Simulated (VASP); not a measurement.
# MgTl (Pm-3m) in VASP: further runs

The runs below take MgTl through electric field gradients, with PBEsol, LDA.

Program: VASP 6.6.1. These are calculated values, not measurements. Logs are shortened: lines on timing, memory, paths and dates and some standing lists are left out, and cuts for length are marked.

### 1 The structure

It takes space group Pm-3m (No. 221, cubic). Conventional cell: a = 3.638 Å, b = 3.638 Å, c = 3.638 Å, α = 90.00°, β = 90.00°, γ = 90.00°. Mg (site symmetry m-3m) has 8 Tl at 3.15 Å as nearest neighbours. Tl (site symmetry m-3m) has 8 Mg at 3.15 Å as nearest neighbours.

The cell comes from a database or a generator and needn't be the stable form of this composition.

### 2 Electric field gradients, PBEsol

Input file INCAR:

```
SYSTEM = MgTl
ALGO = Normal
EDIFF = 1E-8
ENCUT = 520
GGA = PS
ISIF = 2
ISMEAR = -1
LASPH = .True.
LCHARG = .False.
LEFG = .True.
LREAL = .False.
LWAVE = .False.
NBANDS = 14
NELM = 100
PREC = Accurate
SIGMA = 0.08
```

Input file KPOINTS:

```
k-points
0
Gamma
  11 11 11
  0 0 0
```

Input file POSCAR:

```
MgTl
1.0
    3.6378026200      0.0000000000      0.0000000000
    0.0000000000      3.6378026200      0.0000000000
    0.0000000000      0.0000000000      3.6378026200
Mg Tl
1 1
Direct
    0.0000000000      0.0000000000      0.0000000000
    0.5000000000      0.5000000000      0.5000000000
```

Potentials or basis: VASP PAW PBE potentials, release 64 (Mg, Tl_d).

On the command line:

```bash
cat potpaw_PBE.64/Mg/POTCAR potpaw_PBE.64/Tl_d/POTCAR > POTCAR
mpirun -np 1 vasp_std > vasp.out
```

OUTCAR:

```text
SYSTEM = MgTl
   EDIFF = 1E-8
   ENCUT = 520
   GGA = PS
   ISIF = 2
   ISMEAR = -1
   LASPH = .True.
   LREAL = .False.
   NELM = 100
   PREC = Accurate

 ion  position               nearest neighbor table
   1  0.000  0.000  0.000-   2 3.15   2 3.15   2 3.15   2 3.15   2 3.15   2 3.15   2 3.15   2 3.15

   2  0.500  0.500  0.500-   1 3.15   1 3.15   1 3.15   1 3.15   1 3.15   1 3.15   1 3.15   1 3.15

  LATTYP: Found a simple cubic cell.
 ALAT       =     3.6378026200

  Lattice vectors:

 A1 = (   3.6378026200,   0.0000000000,   0.0000000000)
 A2 = (   0.0000000000,   3.6378026200,   0.0000000000)
 A3 = (   0.0000000000,   0.0000000000,   3.6378026200)

Analysis of symmetry for initial positions (statically):
=====================================================================
 Subroutine PRICEL returns:
 Original cell was already a primitive cell.

 Routine SETGRP: Setting up the symmetry group for a
 simple cubic supercell.

 Subroutine GETGRP returns: Found 48 space group operations
 (whereof 48 operations were pure point group operations)
 out of a pool of 48 trial point group operations.

The static configuration has the point symmetry O_h .

Analysis of symmetry for dynamics (positions and initial velocities):
=====================================================================
 Subroutine PRICEL returns:
 Original cell was already a primitive cell.

 Routine SETGRP: Setting up the symmetry group for a
 simple cubic supercell.

 Subroutine GETGRP returns: Found 48 space group operations
 (whereof 48 operations were pure point group operations)
 out of a pool of 48 trial point group operations.

The dynamic configuration has the point symmetry O_h .

 Subroutine INISYM returns: Found 48 space group operations
 (whereof 48 operations are pure point group operations),
 and found     1 'primitive' translations

----------------------------------------------------------------------------------------

                                     Primitive cell

  volume of cell :      48.1413

  direct lattice vectors                    reciprocal lattice vectors
     3.637802620  0.000000000  0.000000000     0.274891220  0.000000000  0.000000000
     0.000000000  3.637802620  0.000000000     0.000000000  0.274891220  0.000000000
     0.000000000  0.000000000  3.637802620     0.000000000  0.000000000  0.274891220

  length of vectors
     3.637802620  3.637802620  3.637802620     0.274891220  0.274891220  0.274891220

  position of ions in fractional coordinates (direct lattice)
     0.000000000  0.000000000  0.000000000
     0.500000000  0.500000000  0.500000000

  ion indices of the primitive-cell ions
   primitive index   ion index
                 1           1
                 2           2

----------------------------------------------------------------------------------------

 KPOINTS: k-points

Automatic generation of k-mesh.
 Grid dimensions read from file:
 generate k-points for:   11   11   11

 Generating k-lattice:

  Cartesian coordinates                     Fractional coordinates (reciprocal lattice)
     0.024990111  0.000000000  0.000000000     0.090909091  0.000000000  0.000000000
     0.000000000  0.024990111  0.000000000     0.000000000  0.090909091  0.000000000
     0.000000000  0.000000000  0.024990111     0.000000000  0.000000000  0.090909091

  Length of vectors
     0.024990111  0.024990111  0.024990111

  Shift w.r.t. Gamma in fractional coordinates (k-lattice)
     0.000000000  0.000000000  0.000000000

 Subroutine IBZKPT returns following result:
 ===========================================

 Found     56 irreducible k-points:

 Following reciprocal coordinates:
            Coordinates               Weight
  0.000000  0.000000  0.000000      1.000000
[... 33 lines left out ...]
   PREC   = accura    normal or accurate (medium, high low for compatibility)
   ISTART =      0    job   : 0-new  1-cont  2-samecut
   ICHARG =      2    charge: 1-file 2-atom 10-const
   ISPIN  =      1    spin polarized calculation?
   LNONCOLLINEAR =      F non collinear calculations
   LSORBIT =      F    spin-orbit coupling
   LASPH  =      T    aspherical Exc in radial PAW
   ENCUT  =  520.0 eV  38.22 Ry    6.18 a.u.   6.76  6.76  6.76*2*pi/ulx,y,z
   NELM   =    100;   NELMIN=  2; NELMDL= -5     # of ELM steps
   EDIFF  = 0.1E-07   stopping-criterion for ELM
   LREAL  =      F    real-space projection
   EDIFFG = 0.1E-06   stopping-criterion for IOM
   NSW    =      0    number of steps for IOM
   IBRION =     -1    ionic relax: 0-MD 1-quasi-New 2-CG
   NFREE  =      0    steps in history (QN), initial steepest desc. (CG)
   ISIF   =      2    stress and relaxation
   ISYM   =      2    0-nonsym 1-usesym 2-fastsym
   POTIM  = 0.5000    time-step for ionic-motion
   TEBEG  =    0.0;   TEEND  =   0.0 temperature during run
   PSTRESS=    0.0 pullay stress
   NELECT =      15.0000    total number of electrons
   NUPDOWN=      -1.0000    fix difference up-down
   EMIN   =  10.00;   EMAX   =-10.00  energy-range for DOS
   EFERMI =   0.00;   METHOD = LEGACY
   ISMEAR =    -1;   SIGMA  =   0.08  broadening in eV -4-tet -1-fermi 0-gaus
   EFERMI_NEDOS =   21; number of points for ismear=-14 and -15
   IALGO  =     38    algorithm
   IMIX   =      4    mixing-type and parameters
     AMIX     =   0.40;   BMIX     =  1.00
     AMIX_MAG =   1.60;   BMIX_MAG =  1.00
  volume/ion in A,a.u.               =      24.07       162.44
  Fermi-wavevector in a.u.,A,eV,Ry     =   1.109855  2.097321 16.759349  1.231777
  Thomas-Fermi vector in A             =   2.246399
   LORBIT       =      0    0 simple, 1 ext, 2 COOP (PROOUT), +10 PAW based schemes
   GGA     = PS    functional components
   LHFCALC =     F    Hartree Fock is set to
   AEXX    =    0.0000 exact exchange contribution
   IVDW    =     0    specifies the selected vdW correction
   LEPSILON=     F    determine dielectric tensor
   LRPA    =     F    only Hartree local field effects (RPA)
 non-spin polarized calculation
  energy-cutoff  :      520.00
  volume of cell :       48.14
 maximum number of plane-waves:      1328
 NGX is ok and might be reduce to    28
   NGX = 13   NGY = 13   NGZ = 13

 number of electron      14.9999994 magnetization

 Free energy of the ion-electron system (eV)
  ---------------------------------------------------
  ext. energy  EPLUGINS =         0.00000000
  ---------------------------------------------------
  free energy    TOTEN  =        -4.53169452 eV

  energy without entropy =       -4.51547398  energy(sigma->0) =       -4.52358425

 E-fermi :   5.4372     XC(G=0):  -9.8321

 val. band max:        5.3981360280   @ k =   0.3636   0.2727   0.2727
 cond. band min:       5.4869841405   @ k =   0.4545   0.4545   0.0000
 fundamental gap:      0.0888481125
 Fermi energy:         5.4371547667

 k-point     1 :       0.0000    0.0000    0.0000
  band No.  band energies     occupation
      1      -6.2949      2.00000
      2      -6.2949      2.00000
      3      -5.9433      2.00000
      4      -5.9433      2.00000
      5      -5.9433      2.00000
      6      -4.1440      2.00000
      7       7.8647      0.00000
      8       7.8647      0.00000
      9       7.8647      0.00000
     10       8.8514      0.00000
     11      10.7087      0.00000
     12      10.7087      0.00000
     13      19.0349      0.00000
     14      19.0349      0.00000
[... 377 lines left out ...]
      1      -6.2391      2.00000
      2      -6.1147      2.00000
      3      -6.0353      2.00000
      4      -6.0294      2.00000
      5      -5.9562      2.00000
      6      -3.0903      2.00000
      7       3.3599      2.00000
      8       7.4097      0.00000
      9       7.8428      0.00000
     10      11.9214      0.00000
     11      11.9730      0.00000
     12      13.2527      0.00000
     13      14.0925      0.00000
     14      16.0258      0.00000

 [... further k-points ...]

------------------------ aborting loop because EDIFF is reached ----------------------------------------

  FORCE on cell =-STRESS in cart. coord.  units (eV):
  Direction    XX          YY          ZZ          XY          YZ          ZX
  --------------------------------------------------------------------------------------
  -------------------------------------------------------------------------------------
  Total       -0.1764507     -0.1764507     -0.1764507      0.0000000      0.0000000      0.0000000
  in kB       -5.8724133     -5.8724133     -5.8724133      0.0000000      0.0000000      0.0000000
  external PRESSURE =      -5.8724133 kB  Pullay stress =       0.0000000 kB

 VOLUME and BASIS-vectors are now :
 -----------------------------------------------------------------------------
  energy-cutoff  :      520.00
  volume of cell :       48.14
      direct lattice vectors                 reciprocal lattice vectors
     3.637802620  0.000000000  0.000000000     0.274891220  0.000000000  0.000000000
     0.000000000  3.637802620  0.000000000     0.000000000  0.274891220  0.000000000
     0.000000000  0.000000000  3.637802620     0.000000000  0.000000000  0.274891220

 POSITION                                       TOTAL-FORCE (eV/Angst)
 -----------------------------------------------------------------------------------
      0.00000      0.00000      0.00000         0.000000      0.000000      0.000000
      1.81890      1.81890      1.81890         0.000000      0.000000      0.000000
 -----------------------------------------------------------------------------------
    total drift:                                0.000000      0.000000      0.000000

  FREE ENERGIE OF THE ION-ELECTRON SYSTEM (eV)
  ---------------------------------------------------
  free  energy   TOTEN  =        -4.5316945231 eV

  energy  without entropy=       -4.5154739796  energy(sigma->0) =       -4.52358425

 Electric field gradients (V/A^2)
---------------------------------------------------------------------
 ion       V_xx      V_yy      V_zz      V_xy      V_xz      V_yz
---------------------------------------------------------------------
   1       0.000     0.000     0.000    -0.000     0.000    -0.000
   2       0.000     0.000     0.000     0.000    -0.000     0.000
---------------------------------------------------------------------

 Electric field gradients after diagonalization (V/A^2)
 (convention: |V_zz| > |V_xx| > |V_yy|)
----------------------------------------------------------------------
 ion       V_xx      V_yy      V_zz     asymmetry (V_yy - V_xx)/ V_zz
----------------------------------------------------------------------
   1       0.000     0.000     0.000      -0.036
   2       0.000     0.000     0.000      -0.327
----------------------------------------------------------------------

           NMR quadrupolar parameters

 Cq : quadrupolar parameter    Cq=e*Q*V_zz/h
 eta: asymmetry parameters     (V_yy - V_xx)/ V_zz
 Q  : nuclear electric quadrupole moment in mb (millibarn)
----------------------------------------------------------------------
 ion       Cq(MHz)       eta       Q (mb)
----------------------------------------------------------------------
   1       0.000      -0.036       1.000
   2       0.000      -0.327       1.000
----------------------------------------------------------------------
```

It took 16 s on 1 thread of Intel Xeon Platinum 8488C (Sapphire Rapids), shared host; peak memory 0.18 GiB.

Results:

```
Free energy            : -4.5317 eV
Pressure               : -0.6 GPa
Band gap on the k mesh : none (metal or under the smearing width)
```

Electric field gradients, principal values (V/Å²):
| atom | Vxx | Vyy | Vzz |
| --- | --- | --- | --- |
| 1 Mg | 0.000 | 0.000 | 0.000 |
| 2 Tl | 0.000 | 0.000 | 0.000 |

Caveat: the PAW data sets were made with another functional, which shifts forces and pressure a little. Spin-orbit coupling is left out, which matters for the levels of Tl.

### 3 Electric field gradients, LDA

Input file INCAR:

```
ALGO     = Fast           # electronic algorithm
EDIFF    = 1E-8           # SCF threshold, eV
ENCUT    = 520            # plane-wave cutoff, eV
ISIF     = 2              # what is computed and relaxed
ISMEAR   = -1             # smearing method
LASPH    = T              # aspherical terms in the spheres
LCHARG   = F              # write CHGCAR
LEFG     = T            
LREAL    = F              # projectors in reciprocal space
LWAVE    = F              # write WAVECAR
NBANDS   = 14             # bands
NELM     = 80             # most SCF steps
PREC     = Accurate       # precision mode
SIGMA    = 0.08           # smearing width, eV
```

Input file KPOINTS:

```
k-points
0
Gamma
  11 11 11
```

POSCAR is that of step 2.

Potentials or basis: VASP PAW LDA potentials, release 64 (Mg, Tl_d).

On the command line:

```bash
cat potpaw_LDA.64/Mg/POTCAR potpaw_LDA.64/Tl_d/POTCAR > POTCAR
mpirun -np 1 vasp_std > vasp.out
```

OUTCAR:

```text
EDIFF = 1E-8
   ENCUT = 520
   ISIF = 2
   ISMEAR = -1
   LASPH = T
   LREAL = F
   NELM = 80
   PREC = Accurate

 ion  position               nearest neighbor table
   1  0.000  0.000  0.000-   2 3.15   2 3.15   2 3.15   2 3.15   2 3.15   2 3.15   2 3.15   2 3.15

   2  0.500  0.500  0.500-   1 3.15   1 3.15   1 3.15   1 3.15   1 3.15   1 3.15   1 3.15   1 3.15

  LATTYP: Found a simple cubic cell.
 ALAT       =     3.6378026200

  Lattice vectors:

 A1 = (   3.6378026200,   0.0000000000,   0.0000000000)
[... 622 lines left out ...]
  FREE ENERGIE OF THE ION-ELECTRON SYSTEM (eV)
  ---------------------------------------------------
  free  energy   TOTEN  =        -5.0487353896 eV

  energy  without entropy=       -5.0322182171  energy(sigma->0) =       -5.04047680

 Electric field gradients (V/A^2)
---------------------------------------------------------------------
 ion       V_xx      V_yy      V_zz      V_xy      V_xz      V_yz
---------------------------------------------------------------------
   1      -0.000     0.000    -0.000     0.000    -0.000    -0.000
   2      -0.000    -0.000    -0.000     0.000    -0.000     0.000
---------------------------------------------------------------------

 Electric field gradients after diagonalization (V/A^2)
 (convention: |V_zz| > |V_xx| > |V_yy|)
----------------------------------------------------------------------
 ion       V_xx      V_yy      V_zz     asymmetry (V_yy - V_xx)/ V_zz
----------------------------------------------------------------------
   1       0.000    -0.000    -0.000       0.216
   2      -0.000    -0.000    -0.000      -0.028
----------------------------------------------------------------------

           NMR quadrupolar parameters

 Cq : quadrupolar parameter    Cq=e*Q*V_zz/h
 eta: asymmetry parameters     (V_yy - V_xx)/ V_zz
 Q  : nuclear electric quadrupole moment in mb (millibarn)
----------------------------------------------------------------------
 ion       Cq(MHz)       eta       Q (mb)
----------------------------------------------------------------------
   1      -0.000       0.216       1.000
   2      -0.000      -0.028       1.000
----------------------------------------------------------------------
```

OSZICAR:

```text
N       E                     dE             d eps       ncg     rms          rms(c)
DAV:   1     0.541520316920E+02    0.54152E+02   -0.72195E+03  1672   0.896E+02
DAV:   2    -0.414222083082E+01   -0.58294E+02   -0.56171E+02  1832   0.196E+02
DAV:   3    -0.515265534528E+01   -0.10104E+01   -0.10064E+01  1976   0.222E+01
DAV:   4    -0.515790773856E+01   -0.52524E-02   -0.52520E-02  1880   0.179E+00
DAV:   5    -0.515798063825E+01   -0.72900E-04   -0.72898E-04  2120   0.201E-01    0.252E+00
RMM:   6    -0.508127184650E+01    0.76709E-01   -0.54908E-02  1573   0.174E+00    0.167E+00
RMM:   7    -0.504992223737E+01    0.31350E-01   -0.44383E-02  1631   0.167E+00    0.631E-01
RMM:   8    -0.504880197303E+01    0.11203E-02   -0.45853E-03  1667   0.500E-01    0.545E-02
RMM:   9    -0.504873925170E+01    0.62721E-04   -0.52060E-04  1739   0.176E-01    0.433E-02
RMM:  10    -0.504873335683E+01    0.58949E-05   -0.88893E-05  1794   0.778E-02    0.142E-02
RMM:  11    -0.504873496342E+01   -0.16066E-05   -0.17430E-05  1839   0.284E-02    0.145E-03
RMM:  12    -0.504873531221E+01   -0.34878E-06   -0.42515E-06  1815   0.126E-02    0.118E-03
RMM:  13    -0.504873537128E+01   -0.59077E-07   -0.63913E-07  1840   0.471E-03    0.640E-04
RMM:  14    -0.504873538814E+01   -0.16860E-07   -0.20093E-07  1509   0.224E-03    0.124E-04
RMM:  15    -0.504873538957E+01   -0.14293E-08   -0.21018E-08  1283   0.703E-04
   1 F= -.50487354E+01 E0= -.50404768E+01  d E =-.165172E-01
```

Wall time 18 s (1 thread of Intel Xeon Platinum 8488C (Sapphire Rapids), shared host); peak memory 0.16 GiB.

Results:

```
Free energy            : -5.0487 eV
Pressure               : -2.4 GPa
Band gap on the k mesh : none (metal or under the smearing width)
```

Levels at points of the mesh, in eV from the Fermi level:
| k point | band 5 | band 6 | band 7 | band 8 | band 9 | band 10 |
| --- | --- | --- | --- | --- | --- | --- |
| (0.00, 0.00, 0.00) | -11.41 | -9.58 | 2.40 | 2.40 | 2.40 | 3.33 |

Electric field gradients, principal values (V/Å²):
```
atom    Vxx    Vyy    Vzz
1 Mg  0.000  0.000  0.000
2 Tl  0.000  0.000  0.000
```

Spin-orbit coupling is left out, which matters for the levels of Tl.
